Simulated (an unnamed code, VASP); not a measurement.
## SnO2 in two plane-wave programs

Wanted: the spread between two codes on one cell, functional and k mesh. The cell is taken from a series of runs on this material, whose earlier steps may have relaxed, scaled, displaced or heated it; both programs get it as it stands.

Calculated with the unnamed code; plane waves, with VASP 6.6.1 beside it; r2SCAN.

## (1) Set-up

Symmetry: Imma, No. 74, orthorhombic system. The conventional cell has a = 6.498 Å, b = 6.829 Å, c = 6.828 Å, α = 90.00°, β = 90.00°, γ = 90.00°. Nearest to Sn lie 6 O at 2.09 Å. Nearest to Sn lie 6 O at 2.09 to 2.10 Å. O has 3 Sn at 2.09 to 2.10 Å nearest. Nearest to O lie 3 Sn at 2.09 Å. Farther neighbours and most contacts between anions are not listed.

As a file:

```cif
data_structure
_symmetry_space_group_name_H-M 'Imma'
_symmetry_Int_Tables_number 74
_cell_length_a 6.4978
_cell_length_b 6.8289
_cell_length_c 6.8280
_cell_angle_alpha 90.000
_cell_angle_beta 90.000
_cell_angle_gamma 90.000
_cell_volume 302.98
loop_
_atom_site_label
_atom_site_type_symbol
_atom_site_symmetry_multiplicity
_atom_site_Wyckoff_symbol
_atom_site_fract_x
_atom_site_fract_y
_atom_site_fract_z
_atom_site_occupancy
Sn1 Sn 4 c 0.75000 0.25000 0.25000 1
Sn2 Sn 4 e 0.50000 0.75000 0.25360 1
O1 O 8 i 0.24728 0.25000 0.55650 1
O2 O 8 h 0.00000 0.05650 0.24594 1
```

## (2) VASP: single point, r2SCAN

With cell and atoms fixed, the geometry can't cause a difference; cores, projectors, grids and the points listed under the comparison can.

Lines of VASP's logs that name or quote its potential files are left out.

INCAR reads:

```
SYSTEM = SnO2
PREC = Accurate
ENCUT = 580
EDIFF = 1E-06
NELM = 120
ISMEAR = 0
SIGMA = 0.01
LREAL = .FALSE.
ALGO = Normal
METAGGA = R2SCAN
LASPH = .TRUE.
NBANDS = 64
LORBIT = 11
LWAVE = .FALSE.
LCHARG = .FALSE.
ISIF = 2
GGA_COMPAT = .FALSE.
EFERMI = MIDGAP
LMIXTAU = .TRUE.
KPAR = 2
```

POSCAR reads:

```
SnO2
1.0
   -3.2488970000      3.4144700000      3.4140210000
    3.2488970000     -3.4144700000      3.4140210000
    3.2488970000      3.4144700000     -3.4140210000
Sn O
4 8
Direct
    0.5000000000      0.0000000000      0.0000000000
    0.5000000000      0.5000000000      0.5000000000
    0.0035990000      0.7535990000      0.2500000000
    0.9964010000      0.2464010000      0.7500000000
    0.8064960000      0.8037740000      0.4972780000
    0.8064960000      0.3092180000      0.0027220000
    0.3024350000      0.2459400000      0.0564950000
    0.6894450000      0.2459400000      0.4435050000
    0.3105550000      0.7540600000      0.5564950000
    0.1935040000      0.6907820000      0.9972780000
    0.6975650000      0.7540600000      0.9435050000
    0.1935040000      0.1962260000      0.5027220000
```

KPOINTS reads:

```
Automatic mesh
0
Gamma
5 5 5
0 0 0
```

PAW data sets: Sn_d and O (PBE family, release 64).

Run with:

```
mpirun -np 2 vasp_std
```

Numbers of over 12 decimals in the logs are rounded to 6 here.

Log:

```text
[banner, memory and clock lines left out]
running    2 mpi-ranks, on    1 nodes
 distrk:  each k-point on    1 cores,    2 groups
 distr:  one band on    1 cores,    1 groups

 POSCAR found type information on POSCAR SnO
 POSCAR found :  2 types and      12 ions
|                                                                             |
|               ----> ADVICE to this user running VASP <----                  |
|                                                                             |
|     You enforced a specific xc type in the INCAR file but a different       |
|     [... a line on the potential file left out ...]
|     I HOPE YOU KNOW WHAT YOU ARE DOING!                                     |
|                                                                             |

 LDA part: xc-table for (None), standard interpolation
 POSCAR, INCAR and KPOINTS ok, starting setup
 FFT: planning ... GRIDC
 FFT: planning ... GRID_SOFT
 FFT: planning ... GRID
 WAVECAR not read
 entering main loop
       N       E                     dE             d eps       ncg     rms          rms(c)
DAV:   1     0.157030269059E+04    0.15703E+04   -0.53055E+04  4048   0.276E+03
DAV:   2     0.168202476623E+03   -0.14021E+04   -0.13280E+04  3584   0.848E+02
DAV:   3    -0.175132502509E+03   -0.34333E+03   -0.33548E+03  3768   0.297E+02
DAV:   4    -0.205814085490E+03   -0.30682E+02   -0.30367E+02  4312   0.970E+01
DAV:   5    -0.206687719781E+03   -0.87363E+00   -0.87081E+00  4056   0.172E+01    0.214E+01
DAV:   6    -0.174905611769E+03    0.31782E+02   -0.28249E+01  5000   0.707E+01    0.917E+00
DAV:   7    -0.166774576143E+03    0.81310E+01   -0.55146E+00  5040   0.158E+01    0.451E+00
DAV:   8    -0.179049184891E+03   -0.12275E+02   -0.32298E+00  4304   0.118E+01    0.297E+00
DAV:   9    -0.169204901453E+03    0.98443E+01   -0.12958E+00  3744   0.711E+00    0.731E-01
DAV:  10    -0.169130949079E+03    0.73952E-01   -0.56586E-01  4088   0.424E+00    0.538E-01
DAV:  11    -0.169124227402E+03    0.67217E-02   -0.47585E-02  4112   0.147E+00    0.424E-01
DAV:  12    -0.169116658767E+03    0.75686E-02   -0.14254E-02  5280   0.103E+00    0.146E-01
DAV:  13    -0.169016540245E+03    0.10012E+00   -0.21025E-02  3792   0.980E-01    0.687E-02
DAV:  14    -0.169144976907E+03   -0.12844E+00   -0.35998E-02  3840   0.133E+00    0.126E-01
[...]
DAV:  18    -0.169149271746E+03   -0.16190E-03   -0.11913E-04  5072   0.832E-02    0.147E-02
DAV:  19    -0.169149273170E+03   -0.14239E-05   -0.18442E-05  3832   0.314E-02    0.103E-02
DAV:  20    -0.169149290359E+03   -0.17189E-04   -0.79503E-06  4112   0.195E-02    0.482E-03
DAV:  21    -0.169149287557E+03    0.28018E-05   -0.47445E-07  2336   0.731E-03    0.405E-03
DAV:  22    -0.169149295238E+03   -0.76817E-05   -0.22454E-06  2976   0.118E-02    0.199E-03
DAV:  23    -0.169149293498E+03    0.17403E-05   -0.99782E-07  2488   0.689E-03    0.712E-04
DAV:  24    -0.169149295075E+03   -0.15768E-05   -0.41727E-07  2280   0.527E-03    0.584E-04
DAV:  25    -0.169149295064E+03    0.11027E-07   -0.10223E-07  2224   0.358E-03
   1 F= -.16914930E+03 E0= -.16914930E+03  d E =0.000000E+00
```

Hardware: 2 MPI ranks of Intel Xeon at 3.10GHz (Skylake/Cascade Lake), shared host.

From OUTCAR (step 2):

```text
ion  position               nearest neighbor table
   1  0.500  0.000  0.000-   6 2.09  10 2.09   7 2.09  11 2.09   8 2.09   9 2.09   2 3.25   2 3.25

  LATTYP: Found a body centered orthorhombic cell.
 ALAT       =     6.4977940000
 B/A-ratio  =     1.0508246337
 C/A-ratio  =     1.0509628345

 Subroutine GETGRP returns: Found  8 space group operations
 (whereof  4 operations were pure point group operations)

The static configuration has the point symmetry C_2h.
 The point group associated with its full space group is D_2h.

 Found     27 irreducible k-points:

   k-points           NKPTS =     27   k-points in BZ     NKDIM =     27   number of bands    NBANDS=     64

   dimension x,y,z NGX =    48 NGY =   48 NGZ =   48
   dimension x,y,z NGXF=    96 NGYF=   96 NGZF=   96

   ENCUT  =  580.0 eV  42.63 Ry    6.53 a.u.  11.43 11.43 11.43*2*pi/ulx,y,z

   NELECT =     104.0000    total number of electrons

 k-points in reciprocal lattice and weights: Automatic mesh
   0.00000000  0.00000000  0.00000000       0.008
   0.20000000 -0.00000000  0.00000000       0.032
   0.40000000  0.00000000 -0.00000000       0.032
   0.00000000  0.20000000  0.00000000       0.032
   0.20000000  0.20000000  0.00000000       0.064
   0.40000000  0.20000000  0.00000000       0.064
  -0.40000000  0.20000000  0.00000000       0.064
  -0.20000000  0.20000000  0.00000000       0.032
   0.00000000  0.40000000 -0.00000000       0.032
[...]
0.40000000 -0.40000000  0.40000000       0.016
  -0.40000000 -0.40000000  0.40000000       0.016

 average (electrostatic) potential at core
       1-105.8043       2-105.8043       3-105.8041       4-105.8041       5 -72.1929
       6 -72.1929       7 -72.1931       8 -72.1931       9 -72.1931      10 -72.1929
      11 -72.1931      12 -72.1929

 E-fermi :   5.7059

 k-point     1 :       0.0000    0.0000    0.0000
  band No.  band energies     occupation
    ...
     48       4.2564      2.00000
     49       4.2628      2.00000
     50       4.3277      2.00000
     51       4.3331      2.00000
     52       5.0600      2.00000
     53       6.3518      0.00000
     54      10.1461      0.00000
     55      10.1491      0.00000
     56      11.4220      0.00000
     57      11.8550      0.00000
    ...

 k-point     2 :       0.2000   -0.0000    0.0000
  band No.  band energies     occupation
    ...
     48       4.0543      2.00000
     49       4.1714      2.00000
     50       4.1727      2.00000
     51       4.3513      2.00000
     52       4.8819      2.00000
     53       7.2783      0.00000
     54      10.5395      0.00000
     55      10.5437      0.00000
     56      11.0900      0.00000
     57      12.0263      0.00000
    ...

 k-point     3 :       0.4000    0.0000   -0.0000
  band No.  band energies     occupation
    ...
     48       4.0477      2.00000
     49       4.2842      2.00000
     50       4.2898      2.00000
     51       4.4137      2.00000
     52       4.5585      2.00000
     53       8.8354      0.00000
     54      10.2226      0.00000
     55      11.4293      0.00000
     56      11.4371      0.00000
     57      12.4523      0.00000
    ...

  Total       -8.4704112     -6.6133488     -6.5861594      0.0000000      0.0000000      0.0000000
  in kB      -89.5838359    -69.9433755    -69.6558184      0.0000000      0.0000000      0.0000000
  external PRESSURE =     -76.3943433 kB  Pullay stress =       0.0000000 kB

  energy-cutoff  :      580.00
  volume of cell :      151.49
      direct lattice vectors                 reciprocal lattice vectors
    -3.248897000  3.414470000  3.414021000     0.000000000  0.146435611  0.146454869
     3.248897000 -3.414470000  3.414021000     0.153898385  0.000000000  0.146454869
     3.248897000  3.414470000 -3.414021000     0.153898385  0.146435611  0.000000000

 POSITION                                       TOTAL-FORCE (eV/Angst)
 -----------------------------------------------------------------------------------
     -1.62445      1.70724      1.70701         0.000000      0.000000     -0.000000
      1.62445      1.70724      1.70701         0.000000      0.000000     -0.000000
      3.24890     -1.70723      1.73158         0.000000     -0.000000     -0.075557
      0.00000      5.12171      1.68244         0.000000      0.000000      0.075557
      1.60676      1.70724      3.79978         0.040416      0.000000      0.042264
     -1.60676      1.70723      3.79978        -0.040416     -0.000000      0.042264
     -0.00000      0.38580      1.67929        -0.000000      0.042376      0.041652
      0.00000      3.02867      1.67929         0.000000     -0.042376      0.041652
      3.24890      0.38580      1.73473        -0.000000      0.042376     -0.041652
      4.85566      1.70723     -0.38576         0.040416      0.000000     -0.042264
      3.24890      3.02867      1.73473         0.000000     -0.042376     -0.041652
      1.64214      1.70723     -0.38576        -0.040416     -0.000000     -0.042264
 -----------------------------------------------------------------------------------
    total drift:                                0.000000      0.000000     -0.000000

  FREE ENERGIE OF THE ION-ELECTRON SYSTEM (eV)
  ---------------------------------------------------
  free  energy   TOTEN  =      -169.1492950639 eV

  energy  without entropy=     -169.1492950639  energy(sigma->0) =     -169.14929506

 total charge
# of ion       s       p       d       tot
------------------------------------------
    1        0.831   1.043  10.333  12.207
    2        0.831   1.043  10.333  12.207
    3        0.831   1.043  10.333  12.207
    4        0.831   1.043  10.333  12.207
    5        1.559   3.509   0.000   5.068
    6        1.559   3.509   0.000   5.068
    7        1.559   3.509   0.000   5.068
    8        1.559   3.509   0.000   5.068
    9        1.559   3.509   0.000   5.068
   10        1.559   3.509   0.000   5.068
   11        1.559   3.509   0.000   5.068
   12        1.559   3.509   0.000   5.068
--------------------------------------------------
tot         15.798  32.242  41.331  89.371

[... 3 further parts left out ...]
```

The run ends at a pressure of -7.64 GPa, with forces up to 0.076 eV/Å.

## (3) the unnamed code: single point, r2SCAN

The unnamed code runs on its default PAW (the set named soft_2) files.

The same cell, functional and mesh now go to the unnamed code, which takes its cutoff from its data sets.

input.yaml reads:

```yaml
crystal:
  lattice:
    - [-3.248897, 3.41447, 3.414021]
    - [3.248897, -3.41447, 3.414021]
    - [3.248897, 3.41447, -3.414021]
  atoms:
    - { symbol: Sn, position: [0.5, 0.0, 0.0] }
    - { symbol: Sn, position: [0.5, 0.5, 0.5] }
    - { symbol: Sn, position: [0.003599, 0.753599, 0.25] }
    - { symbol: Sn, position: [0.996401, 0.246401, 0.75] }
    - { symbol: O, position: [0.806496, 0.803774, 0.497278] }
    - { symbol: O, position: [0.806496, 0.309218, 0.002722] }
    - { symbol: O, position: [0.302435, 0.24594, 0.056495] }
    - { symbol: O, position: [0.689445, 0.24594, 0.443505] }
    - { symbol: O, position: [0.310555, 0.75406, 0.556495] }
    - { symbol: O, position: [0.193504, 0.690782, 0.997278] }
    - { symbol: O, position: [0.697565, 0.75406, 0.943505] }
    - { symbol: O, position: [0.193504, 0.196226, 0.502722] }
kpoints:
  mp_grid: { grid: [5, 5, 5] }
scf:
  occupations: { method: fixed }
hamiltonian:
  xc: r2scan
  pseudopotentials: { kind: paw }
output:
  optics:
    e_range: [0, 14]
    de: 0.05
    sigma: 0.1
    nscf_kmesh: { grid: [6, 6, 6] }
    bands: { spectra_wanted_up_to: 14 }
```

Run with:

```
dft run input.yaml --threads 4 --pin off --max-ram 8192MiB --backend cpu --events-out ev --progress --plain --runs-dir out
```

Log:

```text
Engine: dft, x86_64-unknown-linux-gnu
Pseudopotentials: kind: paw
Pseudopotential: Sn, paw, valence charge 14, recommended cutoff 500 eV (meta_gga), Sn.paw
Pseudopotential: O, paw, valence charge 6, recommended cutoff 500 eV (meta_gga), O.paw
Functional definition: r2SCAN
  parameter k0 = 0.174
  parameter k1 = 0.065
  parameter a1 = 4.9479
  exchange = r2scan_x(k0 = k0, k1 = k1, a1 = a1)
  correlation = r2scan_c
Crystal: 12 atoms, lattice volume = 151.491 Å³
Basis set: ecut = 500 eV, 3907 PW (Γ), exchange–correlation on 180×180×180 points (64 copies of the dense FFT grid, shifted against one another)
Bands: 64, of which v1, the nominal top of the filled ones, is band 52 counted from 1 (51 counted from 0)
Symmetry: 8 space group operations
Space group: Imma (ITA 74), of the structure as read, at distance tolerance 5.3e-5 Å
k-points: 27 of 125
Non-local potential: Sn, projectors of the file, l = 0: 2, l = 1: 2, l = 2: 2, l = 3: 2
Non-local potential: O, projectors of the file, l = 0: 2, l = 1: 2, l = 2: 1
PAW form: soft (Blöchl's): semilocal exchange-correlation on the pseudo side does not see the compensation charge
PAW frozen core: Sn, regenerated for the run's functional (the file was generated under x = pbe(κ = 0.804, μ = 0.219515), c = pbe(β = 0.066725))
PAW frozen core: O, regenerated for the run's functional (the file was generated under x = pbe(κ = 0.804, μ = 0.219515), c = pbe(β = 0.066725))
PAW one-centre angular grid: Sn, 590 points (default); XC on 249 of its mesh's 2787 points in the sphere
PAW one-centre angular grid: O, 302 points (default); XC on 160 Gauss nodes
Initial density: superposition of atomic densities (neutral atoms: chi_scale 0, normalization atom), corrected by the library's trained network
Initial wavefunctions: pseudopotential atomic-orbital guess
Functional: x = r2scan, c = r2scan; τ floored in thin density (d = 2e-4 eV/Å³)
SCF iter   1: F=—  HF=-28704.491902 eV  |F-HF|=—  |Δ(HF+E_count)|=         —  Δρ=1.02e-2  dr2=1.17e-1  dr2_τ=4.73e-1  ethr=1.77e-3  ⟨swp⟩=4.1  Hψ=6234  notcnv=0  defer=257
preconditioner: auto → Resta (q_TF=auto, 2.563 Å⁻¹)  ε∞=3.3  [insulator: Δε(μ)=1.335 eV  Ē_g=20.381 eV  n_scr=42 (ndim 8)  ℏωp=30.8 eV  f_vac=0.037  ε∞_Penn≈3.3]
SCF iter   2: F=—  HF=-28704.676891 eV  |F-HF|=—  |Δ(HF+E_count)|=   1.85e-1  Δρ=6.03e-3  dr2=3.13e-2  dr2_τ=2.01e-3  ethr=1.12e-4  ⟨swp⟩=2.2  Hψ=2937  notcnv=0  defer=259
SCF iter   3: F=—  HF=-28704.674214 eV  |F-HF|=—  |Δ(HF+E_count)|=   2.68e-3  Δρ=8.60e-4  dr2=1.12e-3  dr2_τ=2.30e-4  ethr=3.01e-5  ⟨swp⟩=2.0  Hψ=1618  notcnv=0  defer=265
SCF iter   4: F=—  HF=-28704.674373 eV  |F-HF|=—  |Δ(HF+E_count)|=   1.59e-4  Δρ=3.14e-4  dr2=1.16e-4  dr2_τ=1.08e-5  ethr=1.08e-6  ⟨swp⟩=2.3  Hψ=2458  notcnv=0  defer=270
SCF iter   5: F=—  HF=-28704.674389 eV  |F-HF|=—  |Δ(HF+E_count)|=   1.55e-5  Δρ=1.32e-4  dr2=3.13e-5  dr2_τ=1.91e-6  ethr=1.12e-7  ⟨swp⟩=2.0  Hψ=2398  notcnv=0  defer=180
SCF iter   6: F=—  HF=-28704.674386 eV  |F-HF|=—  |Δ(HF+E_count)|=   3.15e-6  Δρ=6.73e-5  dr2=7.51e-6  dr2_τ=2.18e-7  ethr=3.01e-8  ⟨swp⟩=2.1  Hψ=2751  notcnv=0  defer=169
SCF iter   7: F=—  HF=-28704.674472 eV  |F-HF|=—  |Δ(HF+E_count)|=   8.65e-5  Δρ=1.21e-5  dr2=2.23e-7  dr2_τ=8.52e-9  ethr=7.22e-9  ⟨swp⟩=2.0  Hψ=2183  notcnv=0  defer=169
SCF iter   8: F=—  HF=-28704.674472 eV  |F-HF|=—  |Δ(HF+E_count)|=   3.43e-8  Δρ=2.02e-6  dr2=5.02e-9  dr2_τ=5.19e-10  ethr=2.14e-10  ⟨swp⟩=2.7  Hψ=3120  notcnv=0  defer=169
SCF iter   9: F=—  HF=-28704.674472 eV  |F-HF|=—  |Δ(HF+E_count)|=  5.68e-10  Δρ=1.73e-6  dr2=3.74e-9  dr2_τ=4.69e-10  ethr=4.82e-12  ⟨swp⟩=2.4  Hψ=2741  notcnv=0  defer=169
SCF iter  10: F=—  HF=-28704.674472 eV  |F-HF|=—  |Δ(HF+E_count)|=  6.91e-10  Δρ=6.44e-7  dr2=5.34e-10  dr2_τ=1.68e-11  ethr=3.60e-12  ⟨swp⟩=2.0  Hψ=1925  notcnv=0  defer=169
SCF iter  11: F=—  HF=-28704.674472 eV  |F-HF|=—  |Δ(HF+E_count)|=  9.46e-11  Δρ=1.31e-7  dr2=1.93e-11  dr2_τ=8.17e-13  ethr=1.00e-12  ⟨swp⟩=2.0  Hψ=2038  notcnv=0  defer=169
SCF iter  12: F=-28704.674472 eV  HF=-28704.674472 eV  |F-HF|=7.28e-12  |Δ(HF+E_count)|=  3.64e-12  Δρ=1.60e-8  dr2=1.89e-13  dr2_τ=1.15e-14  ethr=1.00e-12  ⟨swp⟩=12.2  Hψ=6967  notcnv=0
SCF 1 converged in 12 iterations: F = -28704.674472 eV  dr2 = 1.89e-13
  greatest PAW one-centre occupation: 0.995 electrons in one spin orbital (limit 2), on the Sn atom at site 0 (counted from 0), in its partial waves of l = 2
NSCF: frozen V_eff on 46 k-points
NSCF: frozen V_eff on 1 k-points
[...]
output.optics: what the bands over the 102 summed would add to eps1, eps2 and the energy-loss function is held between a lower and an upper bound (8 Lanczos steps). eps1, eps2 and their loss function (loss_summed_bands) are given on every row as the summed bands alone make them. Along an axis, on a row where the two bounds hold the loss function to about 1 % of the greater of itself and 0.5 % of |1/eps|, its cell (loss_completed) is given, with the completed eps1 and eps2 that it is formed of (a cell that is left empty reads nan in the table and null in the record). The two bounds hold it so along every axis on all 281 rows up to 14.000 eV. [rest of the remark cut]
SCF converged after 12 iterations
Free energy (F): -28704.674472 eV
Harris-Foulkes:  -28704.674472 eV  (|F-HF|=7.28e-12)
Internal energy: -28704.674472 eV  (E = F + TS)
E sigma→0 (E₀):  -28704.674472 eV
Fermi energy:    8.247859 eV
--- Per-component energies (eV) ---
  E_band       = -394.515777
  E_kinetic    = 2159.469448
  E_local      = -5938.425840  (includes V_loc(G=0)·N_el)
  E_nonlocal   = 261.420254
  E_hartree    = 3058.009068
  E_xc         = -2068.526656
  E_vxc        = -1241.311387  (∫ρ·V_xc dr)
  E_paw        = -17969.201265  (= ΣΔE_a)
  E_vpaw       = -1830.390458  (= ΣTr[D̂ρ^β])
  E_aug_tail   = 0.008016  (compensation charges beyond the density's cutoff)
  E_vtau       = 78.696055  (kinetic-family band-sum trace: ∫τ·v_τ [+ j·A + Jᵃ·Aᵃ] dr)
  E_ewald      = -8210.113249
  E_core_change = 2.685752  (= ΣΔE_core)
  E_smearing   = -0.000000  (= −TS)
  E_closure    = -0.000000  (closes the sum)
  Σ components = -28704.674472   (vs F -28704.674472, Δ=0.00e0)
--- Band table (eV; the first three rows and the last of 27) ---
  k-point 0: bands = [... 48 lower, 7.4541, 7.5239, 7.5288, 8.2479, 9.5183, 13.3228, 13.3258, 14.6139, ... 8 higher]
  k-point 1: bands = [... 48 lower, 7.4186, 7.4771, 7.5398, 8.1078, 10.5648, 13.5011, 13.6351, 14.6518, ... 8 higher]
  k-point 2: bands = [... 48 lower, 7.4095, 7.4816, 7.6547, 7.8742, 12.2096, 13.3795, 14.3178, 14.7037, ... 8 higher]
  k-point 26: bands = [... 48 lower, 7.1877, 7.1984, 7.3881, 7.3897, 13.2796, 13.2805, 13.7810, 15.1304, ... 8 higher]
```

It took 2.6 min on 4 threads of Intel Xeon Platinum 8488C (Sapphire Rapids), shared host; peak memory 3.4 GiB.

## (4) Side by side

Known differences besides the potentials themselves: VASP keeps PBE cores, the unnamed code makes them for the functional; fixed occupations in the unnamed code, narrow Gaussian smearing in VASP; the cutoff is 500 eV in the unnamed code and 580 eV in VASP. Total energies have different zeros and are not compared.

The two programs side by side:

| quantity | unnamed code | VASP | difference |
| --- | --- | --- | --- |
| gap on the k mesh (eV) | 1.270 | 1.292 | -0.021 |

A gap on the mesh is an upper bound, since the band edges may lie between its points.

## (5) Summary of results

```yaml
difference_in_gap_on_the_k_mesh_single_point_r2scan: -0.021 eV
```

What this shows: The difference in gap on the k mesh is -0.021 eV (single point, r2SCAN), within the 0.08 eV picked in this series as the mark of a large difference. Such differences can come from data sets, numerical settings and the points named under the comparisons, not from the functional's error against experiment.

[Lines on the potential files, build, host, timing and source positions are cut from VASP's logs without a mark.]

[Logs are printed without paths, hosts, clocks, repeated set-up lines and the standing remarks that a program may print on its own settings, such as how far it seeks lower states.]

[Hosts, paths, dates, database ids (printed as entryN), source tags and the programs' standing remarks are cut or masked in the printed files.]

[VASP runs that did not converge can be left out without a line of their own.]
